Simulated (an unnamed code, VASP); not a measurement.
# SmS in two plane-wave programs

One calculation is typed for both programs; each brings its own data sets and cutoff. How far apart do they land? The cell is taken from a series of VASP runs on this material, whose earlier steps may have relaxed, scaled or displaced it; both programs get it as it stands.

Main program and level: unnamed code; plane waves, with VASP 6.6.1 beside it; relaxation of cell and atoms at r2SCAN, DFT+U.

In doubt: a part-filled 4f shell, where there is one, can sit in one of many states, so energies may not be the lowest and differences between runs may mislead; derivatives with an open 4f shell can jump between states, which bears on forces and vibrations.

### Step 1. The structure

Symmetry: Fm-3m, No. 225, cubic system. Conventional cell: a = 5.850 Å, b = 5.850 Å, c = 5.850 Å, α = 90.00°, β = 90.00°, γ = 90.00°. Sm has 6 S at 2.92 Å nearest. Nearest to S lie 6 Sm at 2.92 Å. Farther neighbours and most contacts between anions are not listed.

Coordinates:

```xyz
2
Lattice="0.0000 2.9248 2.9248 2.9248 0.0000 2.9248 2.9248 2.9248 0.0000" Properties=species:S:1:pos:R:3 pbc="T T T"
Sm    2.9248    2.9248    2.9248
S     0.0000    0.0000    0.0000
```

### Step 2. VASP: relaxation of cell and atoms, r2SCAN, DFT+U

The relaxed volume is the usual yardstick between codes: its relative difference is about their pressure difference at one cell divided by the bulk modulus.

Lines of VASP's logs that name or quote its potential files are left out.

Input file INCAR:

```
SYSTEM = SmS
PREC = Accurate
ENCUT = 450
EDIFF = 1E-06
NELM = 150
ISMEAR = 0
SIGMA = 0.05
LREAL = .FALSE.
ALGO = Normal
METAGGA = R2SCAN
LASPH = .TRUE.
NBANDS = 18
ISPIN = 2
MAGMOM = 5 0
LDAU = .TRUE.
LDAUTYPE = 2
LDAUL = 3 -1
LDAUU = 6 0
LDAUJ = 0 0
LDAUPRINT = 1
LMAXMIX = 6
AMIX = 0.2
BMIX = 1E-04
AMIX_MAG = 0.8
BMIX_MAG = 1E-04
LORBIT = 11
LWAVE = .FALSE.
LCHARG = .FALSE.
KPAR = 2
IBRION = 2
NSW = 60
ISIF = 3
EDIFFG = -0.01
```

Input file POSCAR:

```
SmS
1.0
    0.0000000000      2.9248331340      2.9248331340
    2.9248331340      0.0000000000      2.9248331340
    2.9248331340      2.9248331340      0.0000000000
Sm S
1 1
Direct
    0.5000000000      0.5000000000      0.5000000000
    0.0000000000      0.0000000000      0.0000000000
```

Input file KPOINTS:

```
Automatic mesh
0
Gamma
7 7 7
0 0 0
```

The projector-augmented-wave data sets are Sm and S (PBE family, release 64).

The run is started by

```console
> mpirun -np 2 vasp_std
```

Numbers of over 12 decimals in the logs are rounded to 6 here.

What it wrote:

```text
[banner, memory and clock lines left out]
running    2 mpi-ranks, on    1 nodes
 distrk:  each k-point on    1 cores,    2 groups
 distr:  one band on    1 cores,    1 groups

 POSCAR found type information on POSCAR SmS
 POSCAR found :  2 types and       2 ions
|                                                                             |
|               ----> ADVICE to this user running VASP <----                  |
|                                                                             |
|     You enforced a specific xc type in the INCAR file but a different       |
|     [... a line on the potential file left out ...]
|     I HOPE YOU KNOW WHAT YOU ARE DOING!                                     |
|                                                                             |

 LDA part: xc-table for (None), standard interpolation
 POSCAR, INCAR and KPOINTS ok, starting setup
 FFT: planning ... GRIDC
 FFT: planning ... GRID_SOFT
 FFT: planning ... GRID
 WAVECAR not read
 entering main loop
       N       E                     dE             d eps       ncg     rms          rms(c)
DAV:   1     0.113358008982E+03    0.11336E+03   -0.78013E+03  1808   0.403E+03
DAV:   2    -0.223439839546E+02   -0.13570E+03   -0.12502E+03  1910   0.351E+02
DAV:   3    -0.435032224626E+02   -0.21159E+02   -0.20802E+02  2548   0.156E+02
DAV:   4    -0.455534012563E+02   -0.20502E+01   -0.19957E+01  2742   0.358E+01
DAV:   5    -0.458205763527E+02   -0.26718E+00   -0.26522E+00  2560   0.106E+01    0.878E+01
DAV:   6    -0.470074334406E+02   -0.11869E+01   -0.42475E+01  1952   0.125E+02    0.430E+01
DAV:   7    -0.460179323939E+02    0.98950E+00   -0.99244E+00  2232   0.875E+01    0.369E+01
DAV:   8    -0.461831932870E+02   -0.16526E+00   -0.83488E-01  2708   0.135E+01    0.236E+01
DAV:   9    -0.465345346365E+02   -0.35134E+00   -0.18088E+00  2670   0.186E+01    0.144E+01
DAV:  10    -0.467192776891E+02   -0.18474E+00   -0.10508E+00  2550   0.136E+01    0.908E+00
DAV:  11    -0.468744015465E+02   -0.15512E+00   -0.34513E-01  2686   0.117E+01    0.474E+00
DAV:  12    -0.468431617244E+02    0.31240E-01   -0.17408E-01  2332   0.120E+01    0.355E+00
DAV:  13    -0.468983939465E+02   -0.55232E-01   -0.56575E-02  2678   0.273E+00    0.107E+00
DAV:  14    -0.468984183300E+02   -0.24384E-04   -0.13801E-02  2574   0.253E+00    0.963E-01
[...]
DAV:  19    -0.468971861406E+02   -0.11337E-04   -0.13922E-03  2088   0.951E-01    0.199E-01
DAV:  20    -0.468973118009E+02   -0.12566E-03   -0.45527E-04  2374   0.819E-01    0.199E-01
DAV:  21    -0.468973330129E+02   -0.21212E-04   -0.95277E-05  2316   0.660E-02    0.187E-01
DAV:  22    -0.468973361068E+02   -0.30939E-05   -0.81612E-05  2360   0.141E-01    0.137E-01
DAV:  23    -0.468973466459E+02   -0.10539E-04   -0.11610E-05  2438   0.105E-01    0.708E-02
DAV:  24    -0.468973576012E+02   -0.10955E-04   -0.10643E-05  2326   0.938E-02    0.377E-02
DAV:  25    -0.468973593327E+02   -0.17315E-05   -0.41895E-06  1564   0.374E-02    0.205E-02
DAV:  26    -0.468973602766E+02   -0.94381E-06   -0.15001E-06  1624   0.565E-02
   1 F= -.46897360E+02 E0= -.46894355E+02  d E =-.468974E+02  mag=     5.8744
[...]
2 F= -.46897356E+02 E0= -.46894385E+02  d E =0.395804E-05  mag=     5.8722
[...]
3 F= -.46897048E+02 E0= -.46894198E+02  d E =0.312324E-03  mag=     5.8680
 curvature:  -2.74 expect dE=-0.368E-02 dE for cont linesearch -0.368E-02
 ZBRENT: interpolating
 opt :   1.3934  next Energy=   -46.897363 (dE=-0.280E-05)
 bond charge predicted
       N       E                     dE             d eps       ncg     rms          rms(c)
DAV:   1    -0.469150612761E+02   -0.18014E-01   -0.11077E-01  2250   0.630E+00    0.192E+00
DAV:   2    -0.468926676021E+02    0.22394E-01   -0.10498E-01  1940   0.115E+01    0.119E+00
DAV:   3    -0.468976241188E+02   -0.49565E-02   -0.57371E-03  2630   0.114E+00    0.615E-01
DAV:   4    -0.468974797681E+02    0.14435E-03   -0.37062E-03  2042   0.218E+00    0.204E-01
DAV:   5    -0.468974025969E+02    0.77171E-04   -0.71468E-04  2598   0.616E-01    0.121E-01
DAV:   6    -0.468973402449E+02    0.62352E-04   -0.27085E-04  2660   0.179E-01    0.857E-02
DAV:   7    -0.468973400247E+02    0.22019E-06   -0.59541E-05  2698   0.105E-01    0.679E-02
DAV:   8    -0.468973361810E+02    0.38437E-05   -0.94237E-05  2694   0.152E-01    0.889E-02
DAV:   9    -0.468973384313E+02   -0.22503E-05   -0.10839E-05  2522   0.628E-02    0.638E-02
DAV:  10    -0.468973428075E+02   -0.43762E-05   -0.12073E-05  2616   0.845E-02    0.379E-02
DAV:  11    -0.468973425616E+02    0.24589E-06   -0.22306E-06  1746   0.482E-02
   4 F= -.46897343E+02 E0= -.46894390E+02  d E =0.177150E-04  mag=     5.8722
 curvature:  -0.01 expect dE=-0.154E-07 dE for cont linesearch -0.154E-07
 trial: gam= 0.00000 g(F)=  0.137E-58 g(S)=  0.306E-05 ort =-0.109E-04 (trialstep = 0.108E+01)
 search vector abs. value=  0.306E-05
 reached required accuracy - stopping structural energy minimisation
```

OUTCAR, selected parts (step 2):

```text
ion  position               nearest neighbor table
   1  0.500  0.500  0.500-   2 2.92   2 2.92   2 2.92   2 2.92   2 2.92   2 2.92
   2  0.000  0.000  0.000-   1 2.92   1 2.92   1 2.92   1 2.92   1 2.92   1 2.92

  LATTYP: Found a face centered cubic cell.
 ALAT       =     5.8496662680

 Subroutine GETGRP returns: Found 48 space group operations
 (whereof 48 operations were pure point group operations)

The static configuration has the point symmetry O_h .

 Found     20 irreducible k-points:

   k-points           NKPTS =     20   k-points in BZ     NKDIM =     20   number of bands    NBANDS=     18

   dimension x,y,z NGX =    30 NGY =   30 NGZ =   30
   dimension x,y,z NGXF=    60 NGYF=   60 NGZF=   60

   ENCUT  =  450.0 eV  33.07 Ry    5.75 a.u.   7.15  7.15  7.15*2*pi/ulx,y,z

   NELECT =      22.0000    total number of electrons

 k-points in reciprocal lattice and weights: Automatic mesh
   0.00000000  0.00000000  0.00000000       0.003
   0.14285714  0.00000000  0.00000000       0.023
   0.28571429  0.00000000  0.00000000       0.023
   0.42857143  0.00000000  0.00000000       0.023
   0.14285714  0.14285714  0.00000000       0.017
   0.28571429  0.14285714  0.00000000       0.070
   0.42857143  0.14285714  0.00000000       0.070
  -0.42857143  0.14285714  0.00000000       0.070
  -0.28571429  0.14285714  0.00000000       0.070
[...]
-0.42857143  0.42857143  0.14285714       0.070
  -0.28571429  0.42857143  0.14285714       0.070

atom =   1  type =  1  l = 3

 onsite density matrix

spin component  1

  0.8190  0.0000  0.2100  0.0000 -0.0000 -0.0000  0.0000
  0.0000  0.9831  0.0000  0.0000  0.0000  0.0000 -0.0000
  0.2100  0.0000  0.7106 -0.0000 -0.0000  0.0000 -0.0000
  0.0000  0.0000 -0.0000  0.9817  0.0000 -0.0000 -0.0000
 -0.0000  0.0000 -0.0000  0.0000  0.7106 -0.0000 -0.2100
 -0.0000  0.0000  0.0000 -0.0000 -0.0000  0.5479 -0.0000
  0.0000 -0.0000 -0.0000 -0.0000 -0.2100 -0.0000  0.8190

spin component  2

  0.0024  0.0000  0.0011 -0.0000 -0.0000  0.0000  0.0000
  0.0000  0.0001 -0.0000  0.0000 -0.0000  0.0000  0.0000
  0.0011 -0.0000  0.0018 -0.0000 -0.0000 -0.0000  0.0000
 -0.0000  0.0000 -0.0000  0.0033 -0.0000 -0.0000  0.0000
 -0.0000 -0.0000 -0.0000 -0.0000  0.0018 -0.0000 -0.0011
  0.0000  0.0000 -0.0000 -0.0000 -0.0000  0.0009 -0.0000
  0.0000  0.0000  0.0000  0.0000 -0.0011 -0.0000  0.0024

 occupancies and eigenvectors

  o =  0.0001  v =  0.0000  0.0000  0.0000  0.0000  0.0000  0.0000  0.0000  0.0000 -1.0000 -0.0000 -0.0000  0.0000  0.0000  0.0000      0.0000  0.0000  0.0000  0.0000  0.0000  0.0000  0.0000  0.0000  0.0000  0.0000  0.0000  0.0000  0.0000  0.0000
  o =  0.0009  v =  0.0000  0.0000  0.0000  0.0000  0.0000  0.0000  0.0000  0.0096 -0.0000 -0.0124 -0.0000 -0.7905 -0.0044 -0.6123      0.0000  0.0000  0.0000  0.0000  0.0000  0.0000  0.0000  0.0000  0.0000  0.0000  0.0000  0.0000  0.0000  0.0000
  o =  0.0009  v =  0.0000  0.0000  0.0000  0.0000  0.0000  0.0000  0.0000 -0.6123 -0.0000  0.7904  0.0000 -0.0124  0.0122 -0.0096      0.0000  0.0000  0.0000  0.0000  0.0000  0.0000  0.0000  0.0000  0.0000  0.0000  0.0000  0.0000  0.0000  0.0000
  o =  0.0009  v =  0.0000  0.0000  0.0000  0.0000  0.0000  0.0000  0.0000  0.0075  0.0000 -0.0097  0.0000 -0.0033  0.9999 -0.0026      0.0000  0.0000  0.0000  0.0000  0.0000  0.0000  0.0000  0.0000  0.0000  0.0000  0.0000  0.0000  0.0000  0.0000
  o =  0.0033  v =  0.0000  0.0000  0.0000  0.0000  0.0000  0.0000  0.0000  0.0011 -0.0000  0.0009  1.0000  0.0013 -0.0000 -0.0016      0.0000  0.0000  0.0000  0.0000  0.0000  0.0000  0.0000  0.0000  0.0000  0.0000  0.0000  0.0000  0.0000  0.0000
  o =  0.0033  v =  0.0000  0.0000  0.0000  0.0000  0.0000  0.0000  0.0000  0.0510 -0.0000  0.0395 -0.0022  0.6111 -0.0000 -0.7889      0.0000  0.0000  0.0000  0.0000  0.0000  0.0000  0.0000  0.0000  0.0000  0.0000  0.0000  0.0000  0.0000  0.0000
  o =  0.0033  v =  0.0000  0.0000  0.0000  0.0000  0.0000  0.0000  0.0000 -0.7889  0.0000 -0.6111  0.0013  0.0395  0.0000 -0.0510      0.0000  0.0000  0.0000  0.0000  0.0000  0.0000  0.0000  0.0000  0.0000  0.0000  0.0000  0.0000  0.0000  0.0000
  o =  0.5479  v = -0.6124  0.0000  0.7906  0.0000 -0.0000 -0.0000  0.0000  0.0000  0.0000  0.0000  0.0000  0.0000  0.0000  0.0000      0.0000  0.0000  0.0000  0.0000  0.0000  0.0000  0.0000  0.0000  0.0000  0.0000  0.0000  0.0000  0.0000  0.0000
  o =  0.5479  v =  0.0000 -0.0000  0.0000  0.0000 -0.3979  0.8641 -0.3082  0.0000  0.0000  0.0000  0.0000  0.0000  0.0000  0.0000      0.0000  0.0000  0.0000  0.0000  0.0000  0.0000  0.0000  0.0000  0.0000  0.0000  0.0000  0.0000  0.0000  0.0000
  o =  0.5479  v =  0.0000 -0.0000 -0.0000 -0.0000 -0.6832 -0.5033 -0.5292  0.0000  0.0000  0.0000  0.0000  0.0000  0.0000  0.0000      0.0000  0.0000  0.0000  0.0000  0.0000  0.0000  0.0000  0.0000  0.0000  0.0000  0.0000  0.0000  0.0000  0.0000
  o =  0.9817  v =  0.0000  0.0000 -0.0000  0.3020 -0.5838 -0.0000  0.7537  0.0000  0.0000  0.0000  0.0000  0.0000  0.0000  0.0000      0.0000  0.0000  0.0000  0.0000  0.0000  0.0000  0.0000  0.0000  0.0000  0.0000  0.0000  0.0000  0.0000  0.0000
  o =  0.9817  v =  0.0000  0.0000 -0.0000  0.9533  0.1849 -0.0000 -0.2387  0.0000  0.0000  0.0000  0.0000  0.0000  0.0000  0.0000      0.0000  0.0000  0.0000  0.0000  0.0000  0.0000  0.0000  0.0000  0.0000  0.0000  0.0000  0.0000  0.0000  0.0000
  o =  0.9817  v = -0.7906  0.0000 -0.6124 -0.0000  0.0000  0.0000 -0.0000  0.0000  0.0000  0.0000  0.0000  0.0000  0.0000  0.0000      0.0000  0.0000  0.0000  0.0000  0.0000  0.0000  0.0000  0.0000  0.0000  0.0000  0.0000  0.0000  0.0000  0.0000
  o =  0.9831  v =  0.0000  1.0000 -0.0000 -0.0000  0.0000  0.0000 -0.0000  0.0000  0.0000  0.0000  0.0000  0.0000  0.0000  0.0000      0.0000  0.0000  0.0000  0.0000  0.0000  0.0000  0.0000  0.0000  0.0000  0.0000  0.0000  0.0000  0.0000  0.0000

 average (electrostatic) potential at core
       1 -45.4271       2 -90.1313

 E-fermi :   5.1019

 spin component 1
 k-point     1 :       0.0000    0.0000    0.0000
  band No.  band energies     occupation
    ...
      8       0.7842      1.00000
      9       1.0166      1.00000
     10       2.7920      1.00000
     11       2.7920      1.00000
     12       2.7920      1.00000
     13       5.1725      0.02292
     14       5.1729      0.02227
     15       5.1729      0.02227
     16       5.8487      0.00000
     17       5.8487      0.00000
    ...

 k-point     2 :       0.1429    0.0000    0.0000
  band No.  band energies     occupation
    ...
     10       2.2073      1.00000
     11       2.3815      1.00000
     12       2.3815      1.00000
     13       5.0998      0.52353
     14       5.1000      0.52056
     15       5.1739      0.02078
     16       6.0188      0.00000
     17       6.2849      0.00000
     18       6.2850      0.00000

 k-point     3 :       0.2857    0.0000    0.0000
  band No.  band energies     occupation
    ...
     10       1.6717      1.00000
     11       1.7971      1.00000
     12       1.7971      1.00000
     13       5.0274      0.98235
     14       5.0277      0.98203
     15       5.1765      0.01733
     16       6.5126      0.00000
     17       7.2991      0.00000
     18       7.2992      0.00000

 k-point     4 :       0.4286    0.0000    0.0000
  band No.  band energies     occupation
    ...
     10       1.5058      1.00000
     11       1.5185      1.00000
     12       1.5186      1.00000
     13       4.9981      0.99833
     14       4.9984      0.99829
     15       5.1787      0.01487
     16       7.5526      0.00000
     17       8.4850      0.00000
     18       8.4851      0.00000

 k-point     5 :       0.1429    0.1429    0.0000
  band No.  band energies     occupation
    ...
      8       0.7939      1.00000
      9       1.0296      1.00000
     10       1.9330      1.00000
     11       2.5249      1.00000
     12       2.5249      1.00000
     13       5.1361      0.16606
     14       5.1361      0.16604
     15       5.1369      0.16081
     16       5.3320      0.00000
     17       6.8166      0.00000
    ...

 k-point     6 :       0.2857    0.1429    0.0000
  band No.  band energies     occupation
    ...
     10       1.6389      1.00000
     11       2.0030      1.00000
     12       2.0980      1.00000
     13       5.0023      0.99756
     14       5.0625      0.86692
     15       5.1627      0.04262
     16       5.5093      0.00000
     17       7.5393      0.00000
     18       7.6435      0.00000

  Total        0.0065026      0.0065026      0.0065026     -0.0000000     -0.0000000      0.0000000
  in kB        0.2086783      0.2086783      0.2086783     -0.0000000     -0.0000000      0.0000000
  external PRESSURE =       0.2086783 kB  Pullay stress =       0.0000000 kB

  energy-cutoff  :      450.00
  volume of cell :       49.93
      direct lattice vectors                 reciprocal lattice vectors
    -0.000000000  2.922560100  2.922560100    -0.171082880  0.171082880  0.171082880
     2.922560100  0.000000000  2.922560100     0.171082880 -0.171082880  0.171082880
     2.922560100  2.922560100  0.000000000     0.171082880  0.171082880 -0.171082880

 POSITION                                       TOTAL-FORCE (eV/Angst)
 -----------------------------------------------------------------------------------
      2.92256      2.92256      2.92256         0.000000      0.000000      0.000000
      0.00000      0.00000      0.00000        -0.000000     -0.000000     -0.000000
 -----------------------------------------------------------------------------------
    total drift:                                0.000000     -0.000000      0.000000

  FREE ENERGIE OF THE ION-ELECTRON SYSTEM (eV)
  ---------------------------------------------------
  free  energy   TOTEN  =       -46.8973425616 eV

  energy  without entropy=      -46.8914368771  energy(sigma->0) =      -46.89438972

 reached required accuracy - stopping structural energy minimisation

 total charge
# of ion       s       p       d       f       tot
--------------------------------------------------
    1        2.037   5.729   0.354   5.577  13.696
    2        1.307   2.481   0.000   0.000   3.787
--------------------------------------------------
tot          3.343   8.210   0.354   5.577  17.484

 magnetization (x)
# of ion       s       p       d       f       tot
--------------------------------------------------
    1       -0.033  -0.163   0.097   5.553   5.454
    2       -0.009  -0.074   0.000   0.000  -0.083
--------------------------------------------------
tot         -0.042  -0.236   0.097   5.553   5.371

[... 6 further parts left out ...]
```

CONTCAR:

```
SmS
   1.00000000000000
    -0.0000000000000000    2.9225601002238624    2.9225601002238624
     2.9225601002238624    0.0000000000000000    2.9225601002238624
     2.9225601002238624    2.9225601002238624    0.0000000000000000
  Sm              S
     1     1
Direct
     0.5000000000000000    0.5000000000000000    0.5000000000000000
     0.0000000000000000    0.0000000000000000    0.0000000000000000
```

The cell holds one magnetic atom, so no antiferromagnetic order fits into it.

[end of part 1 of 2]

[Lines on the potential files, build, host, timing and source positions are cut from VASP's logs without a mark.]

[Logs are printed without paths, hosts, clocks, repeated set-up lines and the standing remarks that a program may print on its own settings, such as how far it seeks lower states.]

[Hosts, paths, dates, database ids (printed as entryN), source tags and the programs' standing remarks are cut or masked in the printed files.]
